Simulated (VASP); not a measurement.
# Mg8I15 (a cell with a defect) in VASP: single point with PBE

Aim: the single point of Mg8I15 (a cell with a defect) with PBE.

Everything below comes from runs of VASP 6.6.1. Logs are shortened: lines on timing, memory, paths and dates and some standing lists are left out, and cuts for length are marked.

## 1. The cell of the first run

The cell holds a defect, 23 atoms: a = 8.354 Å, b = 8.354 Å, c = 13.801 Å, α = 90.00°, β = 90.00°, γ = 120.00°.

## 2. Single point, PBE

The input, INCAR:

```
SYSTEM = Mg8I15
PREC = Accurate
ENCUT = 520
EDIFF = 1E-6
ISMEAR = -1
SIGMA = 0.05
LREAL = Auto
LASPH = .True.
NELM = 80
ALGO = Normal
ISIF = 2
LWAVE = .False.
LCHARG = .False.
GGA = PE
NBANDS = 78
```

The input, KPOINTS:

```
regular mesh
0
Gamma
  2 2 1
  0 0 0
```

The input, POSCAR:

```
Mg8I15
1.0
    8.3542923900      0.0000002200      0.0000000000
   -4.1771460000      7.2350295500      0.0000000000
    0.0000000000      0.0000000000     13.8014680000
Mg I
8 15
Direct
   -0.0029274644      0.0018263921      0.0013954313
   -0.0010945614      0.0002433992      0.4984707424
   -0.0033041507      0.4958527088      0.0016626492
   -0.0011102431      0.4998000319      0.4985028404
    0.5039575342      0.0027762000      0.0018653813
    0.4992724905      0.0001767636      0.4984793647
    0.4988411939      0.5001396145      0.0024324224
    0.4990655536      0.5000714738      0.4970130714
    0.1640180708      0.3326019538      0.3770079386
    0.1665725346      0.3338362265      0.8807240650
    0.3327890807      0.1676046958      0.6186670143
    0.1656976823      0.8333950707      0.3783489553
    0.3327167139      0.6662445389      0.1231171930
    0.1661005414      0.8334658375      0.8829973739
    0.3328147417      0.6662667918      0.6186832444
    0.6665513962      0.3325445787      0.3769827963
    1.3325848802      0.1677879404      0.1231042234
    0.6649990058      0.3343589459      0.8805966873
    0.8323189219      0.1667307381      0.6193346969
    0.6665604601      0.8351259399      0.3769960558
    0.8313162857      0.6664369211      0.1231008180
    0.6651378024      0.8322913973      0.8806605935
    0.8315024653      0.6663295269      0.6186702748
```

Potentials or basis: VASP PAW PBE potentials, release 64 (Mg, I).

Started as:

```
cat potpaw_PBE.64/Mg/POTCAR potpaw_PBE.64/I/POTCAR > POTCAR
mpirun -np 1 vasp_std > vasp.out
```

OUTCAR:

```text
SYSTEM = Mg8I15
   PREC = Accurate
   ENCUT = 520
   EDIFF = 1E-6
   ISMEAR = -1
   LREAL = Auto
   LASPH = .True.
   NELM = 80
   ISIF = 2
   GGA = PE

 ion  position               nearest neighbor table
   1  0.997  0.002  0.001-  10 2.92  22 2.92  14 2.94  21 2.95  17 2.95
   2  0.999  0.000  0.498-  12 2.93  11 2.93  23 2.93  19 2.93   9 2.93  20 2.93
   3  0.997  0.496  0.002-  18 2.92  10 2.92  14 2.94  21 2.95  13 2.95
   4  0.999  0.500  0.499-  12 2.93  23 2.93  15 2.93  19 2.93   9 2.93  16 2.93
   5  0.504  0.003  0.002-  22 2.93  18 2.93  14 2.94  17 2.95  13 2.95
   6  0.499  0.000  0.498-  12 2.93  11 2.93  19 2.93  15 2.93  20 2.93  16 2.93
   7  0.499  0.500  0.002-  13 2.92  17 2.93  21 2.93  18 2.93  22 2.93  10 2.93
   8  0.499  0.500  0.497-  23 2.93  11 2.93  15 2.93  16 2.94   9 2.94  20 2.94
   9  0.164  0.333  0.377-   2 2.93   4 2.93   8 2.94
  10  0.167  0.334  0.881-   1 2.92   3 2.92   7 2.93
  11  0.333  0.168  0.619-   2 2.93   6 2.93   8 2.93
  12  0.166  0.833  0.378-   6 2.93   4 2.93   2 2.93
  13  0.333  0.666  0.123-   7 2.92   3 2.95   5 2.95
  14  0.166  0.833  0.883-   1 2.94   3 2.94   5 2.94
  15  0.333  0.666  0.619-   4 2.93   6 2.93   8 2.93
  16  0.667  0.333  0.377-   6 2.93   4 2.93   8 2.94
  17  0.333  0.168  0.123-   7 2.93   1 2.95   5 2.95
  18  0.665  0.334  0.881-   3 2.92   5 2.93   7 2.93
  19  0.832  0.167  0.619-   4 2.93   6 2.93   2 2.93
  20  0.667  0.835  0.377-   2 2.93   6 2.93   8 2.94
  21  0.831  0.666  0.123-   7 2.93   1 2.95   3 2.95
  22  0.665  0.832  0.881-   1 2.92   5 2.93   7 2.93
  23  0.832  0.666  0.619-   4 2.93   2 2.93   8 2.93

  LATTYP: Found a hexagonal cell.
 ALAT       =     8.3542923900
 C/A-ratio  =     1.6520211833

  Lattice vectors:

 A1 = (   8.3542923900,   0.0000002200,   0.0000000000)
 A2 = (  -4.1771460000,   7.2350295500,   0.0000000000)
 A3 = (   0.0000000000,   0.0000000000,  13.8014680000)

Analysis of symmetry for initial positions (statically):
=====================================================================
 Subroutine PRICEL returns:
 Original cell was already a primitive cell.

 Routine SETGRP: Setting up the symmetry group for a
 hexagonal supercell.

 Subroutine GETGRP returns: Found  1 space group operations
 (whereof  1 operations were pure point group operations)
 out of a pool of 24 trial point group operations.

The static configuration has the point symmetry C_1 .

Analysis of symmetry for dynamics (positions and initial velocities):
=====================================================================
 Subroutine PRICEL returns:
[... 137 lines left out ...]
   ISYM   =      2    0-nonsym 1-usesym 2-fastsym
   POTIM  = 0.5000    time-step for ionic-motion
   TEBEG  =    0.0;   TEEND  =   0.0 temperature during run
   PSTRESS=    0.0 pullay stress
   NELECT =     121.0000    total number of electrons
   NUPDOWN=      -1.0000    fix difference up-down
   EMIN   =  10.00;   EMAX   =-10.00  energy-range for DOS
   EFERMI =   0.00;   METHOD = LEGACY
   ISMEAR =    -1;   SIGMA  =   0.05  broadening in eV -4-tet -1-fermi 0-gaus
   EFERMI_NEDOS =   21; number of points for ismear=-14 and -15
   IALGO  =     38    algorithm
   IMIX   =      4    mixing-type and parameters
     AMIX     =   0.40;   BMIX     =  1.00
     AMIX_MAG =   1.60;   BMIX_MAG =  1.00
  volume/ion in A,a.u.               =      36.27       244.76
  Fermi-wavevector in a.u.,A,eV,Ry     =   0.860158  1.625463 10.066565  0.739872
  Thomas-Fermi vector in A             =   1.977621
   LORBIT       =      0    0 simple, 1 ext, 2 COOP (PROOUT), +10 PAW based schemes
   GGA     = PE    functional components
   LHFCALC =     F    Hartree Fock is set to
   AEXX    =    0.0000 exact exchange contribution
   IVDW    =     0    specifies the selected vdW correction
   LEPSILON=     F    determine dielectric tensor
   LRPA    =     F    only Hartree local field effects (RPA)
 non-spin polarized calculation
  energy-cutoff  :      520.00
  volume of cell :      834.21
 maximum number of plane-waves:     22455
 NGX is ok and might be reduce to    64
   NGX = 31   NGY = 31   NGZ = 51

 number of electron     120.9999996 magnetization

 Free energy of the ion-electron system (eV)
  ---------------------------------------------------
  ext. energy  EPLUGINS =         0.00000000
  ---------------------------------------------------
  free energy    TOTEN  =       -56.88074825 eV

  energy without entropy =      -56.83300568  energy(sigma->0) =      -56.85687696

 E-fermi :   4.6383     XC(G=0):  -7.9150

 val. band max:        3.9347442757   @ k =   0.0000   0.0000   0.0000
 cond. band min:       4.6723044233   @ k =   0.5000   0.0000   0.0000
 fundamental gap:      0.7375601476
 Fermi energy:         4.6383217153

 k-point     1 :       0.0000    0.0000    0.0000
  band No.  band energies     occupation
      1     -10.2167      2.00000
      2     -10.0715      2.00000
      3      -9.7365      2.00000
      4      -9.5823      2.00000
      5      -9.5804      2.00000
      6      -9.5703      2.00000
[... 289 lines left out ...]
     71       7.2831      0.00000
     72       7.3495      0.00000
 [bands above 72 left out]

------------------------ aborting loop because EDIFF is reached ----------------------------------------

  FORCE on cell =-STRESS in cart. coord.  units (eV):
  Direction    XX          YY          ZZ          XY          YZ          ZX
  --------------------------------------------------------------------------------------
  -------------------------------------------------------------------------------------
  Total        2.5024068      2.5014593      4.6609365     -0.0212755     -0.0011483      0.0040451
  in kB        4.8061046      4.8042849      8.9517614     -0.0408615     -0.0022055      0.0077689
  external PRESSURE =       6.1873836 kB  Pullay stress =       0.0000000 kB

 VOLUME and BASIS-vectors are now :
 -----------------------------------------------------------------------------
  energy-cutoff  :      520.00
  volume of cell :      834.21
      direct lattice vectors                 reciprocal lattice vectors
     8.354292390  0.000000220  0.000000000     0.119698945  0.069108214  0.000000000
    -4.177146000  7.235029550  0.000000000    -0.000000004  0.138216434  0.000000000
     0.000000000  0.000000000 13.801468000     0.000000000  0.000000000  0.072456060

 POSITION                                       TOTAL-FORCE (eV/Angst)
 -----------------------------------------------------------------------------------
      8.32221      0.01321      0.01926         0.002694     -0.001441     -0.000741
      8.34413      0.00176      6.87963        -0.000026     -0.000204     -0.000100
      6.25544      3.58751      0.02295        -0.000729      0.003603     -0.001286
      6.25728      3.61607      6.88007        -0.000154      0.000287     -0.000592
      4.19861      0.02009      0.02575        -0.003223     -0.002079     -0.001285
      4.17033      0.00128      6.87975        -0.000267      0.000414     -0.000023
[... 15 lines left out ...]
      2.08015      6.02165     12.15441         0.002705     -0.002176      0.000572
      4.16326      4.82091      8.53856        -0.001360     -0.001792     -0.004129
 -----------------------------------------------------------------------------------
    total drift:                                0.004003     -0.003478      0.005550

  FREE ENERGIE OF THE ION-ELECTRON SYSTEM (eV)
  ---------------------------------------------------
  free  energy   TOTEN  =       -56.8807482506 eV

  energy  without entropy=      -56.8330056774  energy(sigma->0) =      -56.85687696
```

OSZICAR:

```text
N       E                     dE             d eps       ncg     rms          rms(c)
DAV:   1     0.685098587583E+03    0.68510E+03   -0.42777E+04   624   0.122E+03
DAV:   2     0.185016894123E+02   -0.66660E+03   -0.64169E+03   814   0.181E+02
DAV:   3    -0.558569371658E+02   -0.74359E+02   -0.74025E+02   728   0.670E+01
DAV:   4    -0.580999558051E+02   -0.22430E+01   -0.22404E+01   792   0.137E+01
DAV:   5    -0.581610104265E+02   -0.61055E-01   -0.61044E-01   800   0.249E+00    0.112E+01
DAV:   6    -0.571015241083E+02    0.10595E+01   -0.14535E+00   688   0.259E+00    0.784E+00
DAV:   7    -0.569270482276E+02    0.17448E+00   -0.18008E+00   696   0.299E+00    0.165E+00
DAV:   8    -0.568790067432E+02    0.48041E-01   -0.22268E-01   680   0.109E+00    0.954E-01
DAV:   9    -0.568810792537E+02   -0.20725E-02   -0.21640E-02   736   0.412E-01    0.557E-01
DAV:  10    -0.568806523104E+02    0.42694E-03   -0.21360E-03   712   0.152E-01    0.194E-01
DAV:  11    -0.568806656572E+02   -0.13347E-04   -0.12307E-04   760   0.303E-02    0.150E-01
DAV:  12    -0.568807443735E+02   -0.78716E-04   -0.11592E-04   736   0.388E-02    0.552E-02
DAV:  13    -0.568807486399E+02   -0.42664E-05   -0.42134E-05   760   0.219E-02    0.222E-02
DAV:  14    -0.568807482506E+02    0.38926E-06   -0.95997E-06   768   0.741E-03
   1 F= -.56880748E+02 E0= -.56856877E+02  d E =-.477426E-01
```

stdout:

```text
POSCAR found type information on POSCAR MgI
 POSCAR found :  2 types and      23 ions
 scaLAPACK will be used
 LDA part: xc-table for (Slater+PW92), standard interpolation
 POSCAR, INCAR and KPOINTS ok, starting setup
 FFT: planning ... GRIDC
 FFT: planning ... GRID_SOFT
 FFT: planning ... GRID
 WAVECAR not read
 entering main loop
```

It took 5.2 min on 1 thread of AMD EPYC 9R14 (Zen 4), shared host; peak memory 0.85 GiB.

What came out:

```
Free energy   : -56.8807 eV
Pressure      : 0.6 GPa
Largest force : 0.014 eV/Å
```

Forces in eV/Å, atoms in the order of the input:
```
Mg   0.003 -0.001 -0.001
Mg   0.000  0.000  0.000
Mg  -0.001  0.004 -0.001
Mg   0.000  0.000 -0.001
Mg  -0.003 -0.002 -0.001
Mg   0.000  0.000  0.000
Mg   0.000  0.000  0.003
Mg   0.000  0.000 -0.001
I   -0.001 -0.002  0.013
I    0.003  0.001  0.000
I    0.003  0.001 -0.005
I    0.001  0.000  0.011
I    0.001 -0.002 -0.012
I   -0.001  0.000  0.004
I    0.001  0.001 -0.005
I   -0.001  0.000  0.014
I    0.000  0.004 -0.012
I   -0.004  0.001  0.001
I    0.001 -0.001 -0.004
I    0.000  0.000  0.014
I   -0.002 -0.001 -0.012
I    0.003 -0.002  0.001
I   -0.001 -0.002 -0.004
```

Stress tensor (GPa, compression positive):
```
0.48 0.00 0.00
0.00 0.48 0.00
0.00 0.00 0.90
```

Caveat: the k points lie up to 0.46 Å⁻¹ apart; spin-orbit coupling is left out, which moves the levels of the heavy elements; an odd number of electrons without spin polarisation forces a metal; a magnetic or distorted state may lie lower.
